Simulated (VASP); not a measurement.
# FeSi2 (Linzhiite) (P4/mmm) in VASP: further runs

Runs on FeSi2 (Linzhiite). Level: BLYP+D3(BJ). Tasks: single point, relaxation of cell and atoms.

All numbers are computed with VASP 6.6.1; they aren't measurements. Logs are shortened: lines on timing, memory, paths and dates and some standing lists are left out, and cuts for length are marked.

## (1) Starting point

The structure is tetragonal, space group P4/mmm (No. 123). Conventional cell: a = 2.676 Å, b = 2.676 Å, c = 5.074 Å, α = 90.00°, β = 90.00°, γ = 90.00°. Fe (site symmetry 4/mmm) is surrounded by 8 Si at 2.35 Å and 4 Fe at 2.68 Å. Around Si (site symmetry 4mm) lie 1 Si at 2.29 Å and 4 Fe at 2.35 Å.

## (2) Single point, BLYP+D3(BJ)

The input, INCAR:

```
AGGAC = 1.0
AGGAX = 1.0
ALDAC = 0.0
ALDAX = 1.0
ALGO = Normal
EDIFF = 1E-6
ENCUT = 520
GGA = B5
ISIF = 2
ISMEAR = 0
IVDW = 12
LASPH = T
LCHARG = F
LREAL = F
LWAVE = F
NBANDS = 15
NELM = 80
PREC = Accurate
SIGMA = 0.1
VDW_A1 = 0.4298
VDW_A2 = 4.2359
VDW_S6 = 1.0
VDW_S8 = 2.6996
```

The input, KPOINTS:

```
k-points
0
Gamma
  14 14 8
```

The input, POSCAR:

```
FeSi2
1.0
    2.6762444668      0.0000000000      0.0000000000
    0.0000000000      2.6762444668      0.0000000000
    0.0000000000      0.0000000000      5.0739512508
Fe Si
1 2
Direct
    0.5000000000      0.5000000000      0.0000000000
    0.0000000000      0.0000000000      0.2740899572
    0.0000000000      0.0000000000      0.7259100428
```

Potentials or basis: VASP PAW PBE potentials, release 64 (Fe, Si).

Started as:

```bash
cat potpaw_PBE.64/Fe/POTCAR potpaw_PBE.64/Si/POTCAR > POTCAR
mpirun -np 1 vasp_std > vasp.out
```

OUTCAR:

```text
EDIFF = 1E-6
   ENCUT = 520
   GGA = B5
   ISIF = 2
   ISMEAR = 0
   IVDW = 12
   LASPH = T
   LREAL = F
   NELM = 80
   PREC = Accurate
 IVDW          = 12

 ion  position               nearest neighbor table
   1  0.500  0.500  0.000-   2 2.35   3 2.35   2 2.35   3 2.35   2 2.35   3 2.35   2 2.35   3 2.35

   2  0.000  0.000  0.274-   3 2.29   1 2.35   1 2.35   1 2.35   1 2.35   3 2.78
   3  0.000  0.000  0.726-   2 2.29   1 2.35   1 2.35   1 2.35   1 2.35   2 2.78

  LATTYP: Found a simple tetragonal cell.
 ALAT       =     2.6762444668
 C/A-ratio  =     1.8959221826

  Lattice vectors:

 A1 = (   2.6762444668,   0.0000000000,   0.0000000000)
 A2 = (   0.0000000000,   2.6762444668,   0.0000000000)
 A3 = (   0.0000000000,   0.0000000000,   5.0739512508)

Analysis of symmetry for initial positions (statically):
=====================================================================
 Subroutine PRICEL returns:
 Original cell was already a primitive cell.

 Routine SETGRP: Setting up the symmetry group for a
 simple tetragonal supercell.

 Subroutine GETGRP returns: Found 16 space group operations
 (whereof 16 operations were pure point group operations)
 out of a pool of 16 trial point group operations.

The static configuration has the point symmetry D_4h.

Analysis of symmetry for dynamics (positions and initial velocities):
=====================================================================
 Subroutine PRICEL returns:
 Original cell was already a primitive cell.

 Routine SETGRP: Setting up the symmetry group for a
 simple tetragonal supercell.

 Subroutine GETGRP returns: Found 16 space group operations
 (whereof 16 operations were pure point group operations)
 out of a pool of 16 trial point group operations.

The dynamic configuration has the point symmetry D_4h.

 Subroutine INISYM returns: Found 16 space group operations
 (whereof 16 operations are pure point group operations),
 and found     1 'primitive' translations

----------------------------------------------------------------------------------------

                                     Primitive cell

  volume of cell :      36.3411

  direct lattice vectors                    reciprocal lattice vectors
     2.676244467  0.000000000  0.000000000     0.373657942  0.000000000  0.000000000
     0.000000000  2.676244467  0.000000000     0.000000000  0.373657942  0.000000000
     0.000000000  0.000000000  5.073951251     0.000000000  0.000000000  0.197085063

  length of vectors
     2.676244467  2.676244467  5.073951251     0.373657942  0.373657942  0.197085063

[... 97 lines left out ...]
   ISMEAR =     0;   SIGMA  =   0.10  broadening in eV -4-tet -1-fermi 0-gaus
   EFERMI_NEDOS =   21; number of points for ismear=-14 and -15
   IALGO  =     38    algorithm
   IMIX   =      4    mixing-type and parameters
     AMIX     =   0.40;   BMIX     =  1.00
     AMIX_MAG =   1.60;   BMIX_MAG =  1.00
  volume/ion in A,a.u.               =      12.11        81.75
  Fermi-wavevector in a.u.,A,eV,Ry     =   1.245419  2.353501 21.103573  1.551069
  Thomas-Fermi vector in A             =   2.379642
   LORBIT       =      0    0 simple, 1 ext, 2 COOP (PROOUT), +10 PAW based schemes
   GGA     = B5    functional components
   LHFCALC =     F    Hartree Fock is set to
   AEXX    =    0.0000 exact exchange contribution
   IVDW    =    12    specifies the selected vdW correction
   LEPSILON=     F    determine dielectric tensor
   LRPA    =     F    only Hartree local field effects (RPA)
 non-spin polarized calculation
 Gauss-broadening in eV      SIGMA  =   0.10
  energy-cutoff  :      520.00
  volume of cell :       36.34
 maximum number of plane-waves:      1008
 NGX is ok and might be reduce to    20
   NGX =  9   NGY =  9   NGZ = 19

 number of electron      16.0000004 magnetization

 Free energy of the ion-electron system (eV)
  ---------------------------------------------------
  ext. energy  EPLUGINS =         0.00000000
  ---------------------------------------------------
  free energy    TOTEN  =       -16.79814565 eV

  energy without entropy =      -16.79297886  energy(sigma->0) =      -16.79556226

 E-fermi :  10.7712     XC(G=0): -11.4057

 val. band max:       10.7558584153   @ k =   0.5000   0.2857   0.0000
 cond. band min:      10.7906031457   @ k =   0.4286   0.4286   0.0000
 fundamental gap:      0.0347447304
 Fermi energy:        10.7712400258

 k-point     1 :       0.0000    0.0000    0.0000
  band No.  band energies     occupation
      1      -3.3039      2.00000
      2       1.5470      2.00000
      3       2.7715      2.00000
      4       7.2309      2.00000
      5       9.0608      2.00000
      6       9.1947      2.00000
      7       9.1947      2.00000
      8      10.0197      2.00000
      9      15.2359      0.00000
     10      15.2359      0.00000
     11      17.5306      0.00000
     12      17.9502      0.00000
     13      18.8021      0.00000
     14      19.0552      0.00000
[... 401 lines left out ...]
      2       3.7482      2.00000
      3       5.2103      2.00000
      4       5.6785      2.00000
      5       7.0914      2.00000
      6       8.3429      2.00000
      7       8.7337      2.00000
      8      10.2285      2.00000
      9      10.7449      1.29023
     10      13.3155      0.00000
     11      13.4032      0.00000
     12      14.9599      0.00000
     13      16.5922      0.00000
     14      18.6653      0.00000
     15      19.7872      0.00000

 [... further k-points ...]

------------------------ aborting loop because EDIFF is reached ----------------------------------------

 Edisp (eV)   -3.04425

 E8    (eV) :    -2.2041

  FORCE on cell =-STRESS in cart. coord.  units (eV):
  Direction    XX          YY          ZZ          XY          YZ          ZX
  --------------------------------------------------------------------------------------
  -------------------------------------------------------------------------------------
  Total       0.21190     0.21190     0.21202     0.00000     0.00000     0.00000
  in kB       9.34206     9.34206     9.34724     0.00000     0.00000     0.00000
  external pressure =        9.34 kB  Pullay stress =        0.00 kB

 VOLUME and BASIS-vectors are now :
 -----------------------------------------------------------------------------
  energy-cutoff  :      520.00
  volume of cell :       36.34
      direct lattice vectors                 reciprocal lattice vectors
     2.676244467  0.000000000  0.000000000     0.373657942  0.000000000  0.000000000
     0.000000000  2.676244467  0.000000000     0.000000000  0.373657942  0.000000000
     0.000000000  0.000000000  5.073951251     0.000000000  0.000000000  0.197085063

 POSITION                                       TOTAL-FORCE (eV/Angst)
 -----------------------------------------------------------------------------------
      1.33812      1.33812      0.00000         0.000000     -0.000000     -0.000000
      0.00000      0.00000      1.39072        -0.000000     -0.000000      0.045706
      0.00000      0.00000      3.68323         0.000000      0.000000     -0.045706
 -----------------------------------------------------------------------------------
    total drift:                               -0.000000      0.000000     -0.000000

  FREE ENERGIE OF THE ION-ELECTRON SYSTEM (eV)
  ---------------------------------------------------
  free  energy   TOTEN  =       -19.8423962139 eV

  energy  without entropy=      -19.8372294298  energy(sigma->0) =      -19.83981282
```

OSZICAR:

```text
N       E                     dE             d eps       ncg     rms          rms(c)
DAV:   1     0.595470088075E+02    0.59547E+02   -0.68197E+03  5416   0.108E+03
DAV:   2    -0.148570842777E+02   -0.74404E+02   -0.65408E+02  5617   0.201E+02
DAV:   3    -0.180027470755E+02   -0.31457E+01   -0.30425E+01  7357   0.451E+01
DAV:   4    -0.180685219038E+02   -0.65775E-01   -0.65651E-01  6201   0.629E+00
DAV:   5    -0.180702617154E+02   -0.17398E-02   -0.17395E-02  7402   0.110E+00    0.153E+01
DAV:   6    -0.203561780102E+02   -0.22859E+01   -0.11938E+01  6801   0.849E+01    0.167E+01
DAV:   7    -0.168985291734E+02    0.34576E+01   -0.10068E+01  7227   0.745E+01    0.459E+00
DAV:   8    -0.168162913172E+02    0.82238E-01   -0.40866E-01  7284   0.728E+00    0.165E+00
DAV:   9    -0.167983500424E+02    0.17941E-01   -0.49346E-02  7300   0.472E+00    0.565E-01
DAV:  10    -0.167981354328E+02    0.21461E-03   -0.54108E-03  7622   0.858E-01    0.896E-02
DAV:  11    -0.167981480365E+02   -0.12604E-04   -0.23381E-04  7050   0.197E-01    0.632E-02
DAV:  12    -0.167981453695E+02    0.26670E-05   -0.22517E-05  7026   0.706E-02    0.168E-02
DAV:  13    -0.167981456475E+02   -0.27797E-06   -0.42296E-06  6555   0.234E-02
   1 F= -.19842396E+02 E0= -.19839813E+02  d E =-.516678E-02
```

Run time: 44 s. Hardware: 1 thread of Intel Xeon Platinum 8559C (Emerald Rapids), shared host; peak memory 0.23 GiB.

Results:

```
Free energy                : -19.8424 eV
Pressure                   : 0.9 GPa
Largest force              : 0.046 eV/Å
Band gap on the k mesh     : none (metal or under the smearing width)
Dispersion energy per atom : -1.015 eV
```

Forces on the atoms (eV/Å):
```
Fe   0.000  0.000  0.000
Si   0.000  0.000  0.046
Si   0.000  0.000 -0.046
```

Levels at points of the mesh, in eV from the Fermi level:
```tsv
k point	band 4	band 5	band 6	band 7	band 8	band 9	band 10	band 11	band 12	band 13
(0.00, 0.00, 0.00)	-3.54	-1.71	-1.58	-1.58	-0.75	4.46	4.46	6.76	7.18	8.03
(0.50, 0.00, 0.00)	-4.56	-3.78	-3.13	-2.18	-1.15	0.11	1.44	2.44	7.95	8.33
(0.50, 0.50, 0.00)	-4.49	-4.49	-3.66	-2.22	0.19	0.32	2.72	3.13	3.13	3.47
(0.00, 0.00, 0.50)	-3.52	-2.45	-1.63	-1.63	-0.75	2.64	5.74	5.74	6.40	6.52
(0.50, 0.00, 0.50)	-6.28	-3.34	-2.42	-2.17	-1.17	0.61	2.57	4.75	5.13	8.05
(0.50, 0.50, 0.50)	-4.99	-3.23	-3.23	-1.78	0.19	0.32	0.32	1.36	2.75	4.04
```

Caveat: the PAW data sets were made with another functional, which shifts forces and pressure a little; pairwise dispersion overbinds metals, which lowers pressure and volume. Spin polarisation is off, so any magnetic state and its effect on volume and gap are missing.

## (3) Relaxation of cell and atoms, BLYP+D3(BJ)

This run uses another cell than the first one, of 12.47 Å³/atom, 1.029 times its volume.

The input, INCAR:

```
  PREC = Accurate
  ENCUT = 600
  EDIFF = 1E-6
  ISMEAR = 0
  SIGMA = 0.1
  LREAL = False
  LASPH = True
  NELM = 100
  ALGO = Normal
  ISIF = 3
  LWAVE = False
  LCHARG = False
  GGA = B5
  ALDAX = 1.0
  AGGAX = 1.0
  AGGAC = 1.0
  ALDAC = 0.0
  IVDW = 12
  VDW_S6 = 1.0
  VDW_S8 = 2.6996
  VDW_A1 = 0.4298
  VDW_A2 = 4.2359
  IBRION = 2
  NSW = 80
  EDIFFG = -0.005
```

The input, KPOINTS:

```
Automatic mesh
0
Gamma
  14 14 8
```

The input, POSCAR:

```
FeSi2
1.0
    2.6960000000      0.0000000000      0.0000000000
    0.0000000000      2.6960000000      0.0000000000
    0.0000000000      0.0000000000      5.1470000000
Fe Si
1 2
Direct
    0.5000000000      0.5000000000      0.0000000000
    0.0000000000      0.0000000000      0.2717000000
    0.0000000000      0.0000000000      0.7283000000
```

Potentials or basis: VASP PAW PBE potentials, release 64 (Fe, Si).

Started as:

```bash
cat potpaw_PBE.64/Fe/POTCAR potpaw_PBE.64/Si/POTCAR > POTCAR
mpirun -np 1 vasp_std > vasp.out
```

OUTCAR:

```text
PREC = Accurate
   ENCUT = 600
   EDIFF = 1E-6
   ISMEAR = 0
   LREAL = False
   LASPH = True
   NELM = 100
   ISIF = 3
   GGA = B5
   IVDW = 12
   IBRION = 2
   NSW = 80
   EDIFFG = -0.005
 IVDW          = 12

 ion  position               nearest neighbor table
   1  0.500  0.500  0.000-   2 2.36   3 2.36   2 2.36   3 2.36   2 2.36   3 2.36   2 2.36   3 2.36

   2  0.000  0.000  0.272-   3 2.35   1 2.36   1 2.36   1 2.36   1 2.36   3 2.80
   3  0.000  0.000  0.728-   2 2.35   1 2.36   1 2.36   1 2.36   1 2.36   2 2.80

  LATTYP: Found a simple tetragonal cell.
 ALAT       =     2.6960000000
 C/A-ratio  =     1.9091246291

  Lattice vectors:

 A1 = (   2.6960000000,   0.0000000000,   0.0000000000)
 A2 = (   0.0000000000,   2.6960000000,   0.0000000000)
 A3 = (   0.0000000000,   0.0000000000,   5.1470000000)

Analysis of symmetry for initial positions (statically):
=====================================================================
 Subroutine PRICEL returns:
[... 390 lines left out ...]
  free energy    TOTEN  =       -16.81399678 eV

  energy without entropy =      -16.80878102  energy(sigma->0) =      -16.81138890

 E-fermi :  10.7104     XC(G=0): -11.3848

 val. band max:       10.6952443810   @ k =   0.5000   0.2857   0.0000
 cond. band min:      10.7294973817   @ k =   0.4286   0.4286   0.0000
 fundamental gap:      0.0342530006
 Fermi energy:        10.7103681160

 k-point     1 :       0.0000    0.0000    0.0000
  band No.  band energies     occupation
      1      -3.3273      2.00000
      2       1.5049      2.00000
      3       2.7408      2.00000
      4       7.1970      2.00000
      5       9.0117      2.00000
      6       9.1445      2.00000
      7       9.1445      2.00000
      8       9.9638      2.00000
      9      15.1498      0.00000
     10      15.1498      0.00000
     11      17.4489      0.00000
     12      17.8794      0.00000
[... 331 lines left out ...]
 k-point    24 :       0.3571    0.2143    0.0000
  band No.  band energies     occupation
      1      -0.0551      2.00000
      2       3.7060      2.00000
      3       5.1755      2.00000
      4       5.6319      2.00000
      5       7.0520      2.00000
      6       8.2938      2.00000
      7       8.6879      2.00000
      8      10.1727      2.00000
      9      10.6840      1.29025
     10      13.2296      0.00000
     11      13.3256      0.00000
     12      14.8889      0.00000

 [... further k-points ...]

------------------------ aborting loop because EDIFF is reached ----------------------------------------

 Edisp (eV)   -3.02977

 E8    (eV) :    -2.1936
[... 26 lines left out ...]
  FREE ENERGIE OF THE ION-ELECTRON SYSTEM (eV)
  ---------------------------------------------------
  free  energy   TOTEN  =       -19.8437634442 eV

  energy  without entropy=      -19.8385476911  energy(sigma->0) =      -19.84115557

 reached required accuracy - stopping structural energy minimisation
```

OSZICAR:

```text
N       E                     dE             d eps       ncg     rms          rms(c)
DAV:   1     0.742359772484E+02    0.74236E+02   -0.77465E+03  4320   0.150E+03
DAV:   2    -0.131485885866E+02   -0.87385E+02   -0.79790E+02  4340   0.254E+02
DAV:   3    -0.180016204380E+02   -0.48530E+01   -0.46065E+01  5756   0.666E+01
[... 94 lines left out ...]
DAV:   1    -0.168140342186E+02   -0.67432E-04   -0.38086E-07  2216   0.149E-02    0.212E-03
DAV:   2    -0.168140343872E+02   -0.16865E-06   -0.15173E-06  3236   0.264E-02
  14 F= -.19843763E+02 E0= -.19841157E+02  d E =0.118842E-05
       N       E                     dE             d eps       ncg     rms          rms(c)
DAV:   1    -0.168139967113E+02    0.37507E-04   -0.26276E-07  2184   0.128E-02    0.128E-03
DAV:   2    -0.168139967767E+02   -0.65372E-07   -0.31881E-07  2252   0.153E-02
  15 F= -.19843763E+02 E0= -.19841156E+02  d E =0.117352E-05
```

CONTCAR:

```text
FeSi2
   1.00000000000000
     2.6805355247756539    0.0000000000000000    0.0000000000000000
     0.0000000000000000    2.6805355247756539    0.0000000000000000
     0.0000000000000000    0.0000000000000000    5.0810566232019552
  Fe              Si
     1     2
Direct
     0.5000000000000000    0.5000000000000000    0.0000000000000000
     0.0000000000000000    0.0000000000000000    0.2742302741595455
     0.0000000000000000    0.0000000000000000    0.7257697258404544

  0.00000000E+00  0.00000000E+00  0.00000000E+00
  0.00000000E+00  0.00000000E+00  0.00000000E+00
  0.00000000E+00  0.00000000E+00  0.00000000E+00
```

Run time: 4.6 min. Hardware: 1 thread of Intel Xeon Platinum 8559C (Emerald Rapids), shared host; peak memory 0.27 GiB.

What came out:

```yaml
Free_energy: -19.8438 eV
Relaxed_volume: 12.17 Å³/atom
Relaxed_cell: a = 2.681 Å, b = 2.681 Å, c = 5.081 Å, α = 90.00°, β = 90.00°, γ = 90.00°
Space_group_after_relaxing_to_0.05_Å: P4/mmm (No. 123)
Energy_gained_by_relaxing: 6.7 meV/atom
Ionic_steps: 15
Pressure_after_relaxing: 0.0 GPa
Band_gap_on_the_k_mesh: none (metal or under the smearing width)
Dispersion_energy_per_atom: -1.010 eV
```

Forces on the atoms (eV/Å):
```
Fe   0.000  0.000  0.000
Si   0.000  0.000  0.002
Si   0.000  0.000 -0.002
```

Step by step:
```tsv
step	energy change (eV)	largest force (eV/Å)	pressure (GPa)	volume (Å³)
1	0.0000	0.3693	-4.24	37.41
2	-0.0025	0.1856	4.99	35.65
3	-0.0196	0.1244	0.26	36.47
4	-0.0196	0.1180	0.34	36.46
5	-0.0199	0.0807	-0.22	36.54
6	-0.0201	0.0044	-0.01	36.51
7	-0.0201	0.0031	-0.09	36.51
8	-0.0201	0.0017	0.15	36.51
9	-0.0200	0.0011	-0.35	36.56
10	-0.0201	0.0020	-0.09	36.51
11	-0.0201	0.0022	-0.08	36.51
12	-0.0201	0.0024	-0.06	36.51
13	-0.0201	0.0014	0.14	36.51
14	-0.0201	0.0030	-0.18	36.51
15	-0.0201	0.0021	0.01	36.51
```

Final structure:
```xyz
3
Lattice="2.6805 0.0000 0.0000 0.0000 2.6805 0.0000 0.0000 0.0000 5.0811" Properties=species:S:1:pos:R:3 pbc="T T T"
Fe    1.3403    1.3403    0.0000
Si    0.0000    0.0000    1.3934
Si    0.0000    0.0000    3.6877
```

Caveat: the PAW data sets were made with another functional, which shifts forces and pressure a little; pairwise dispersion overbinds metals, which lowers pressure and volume.
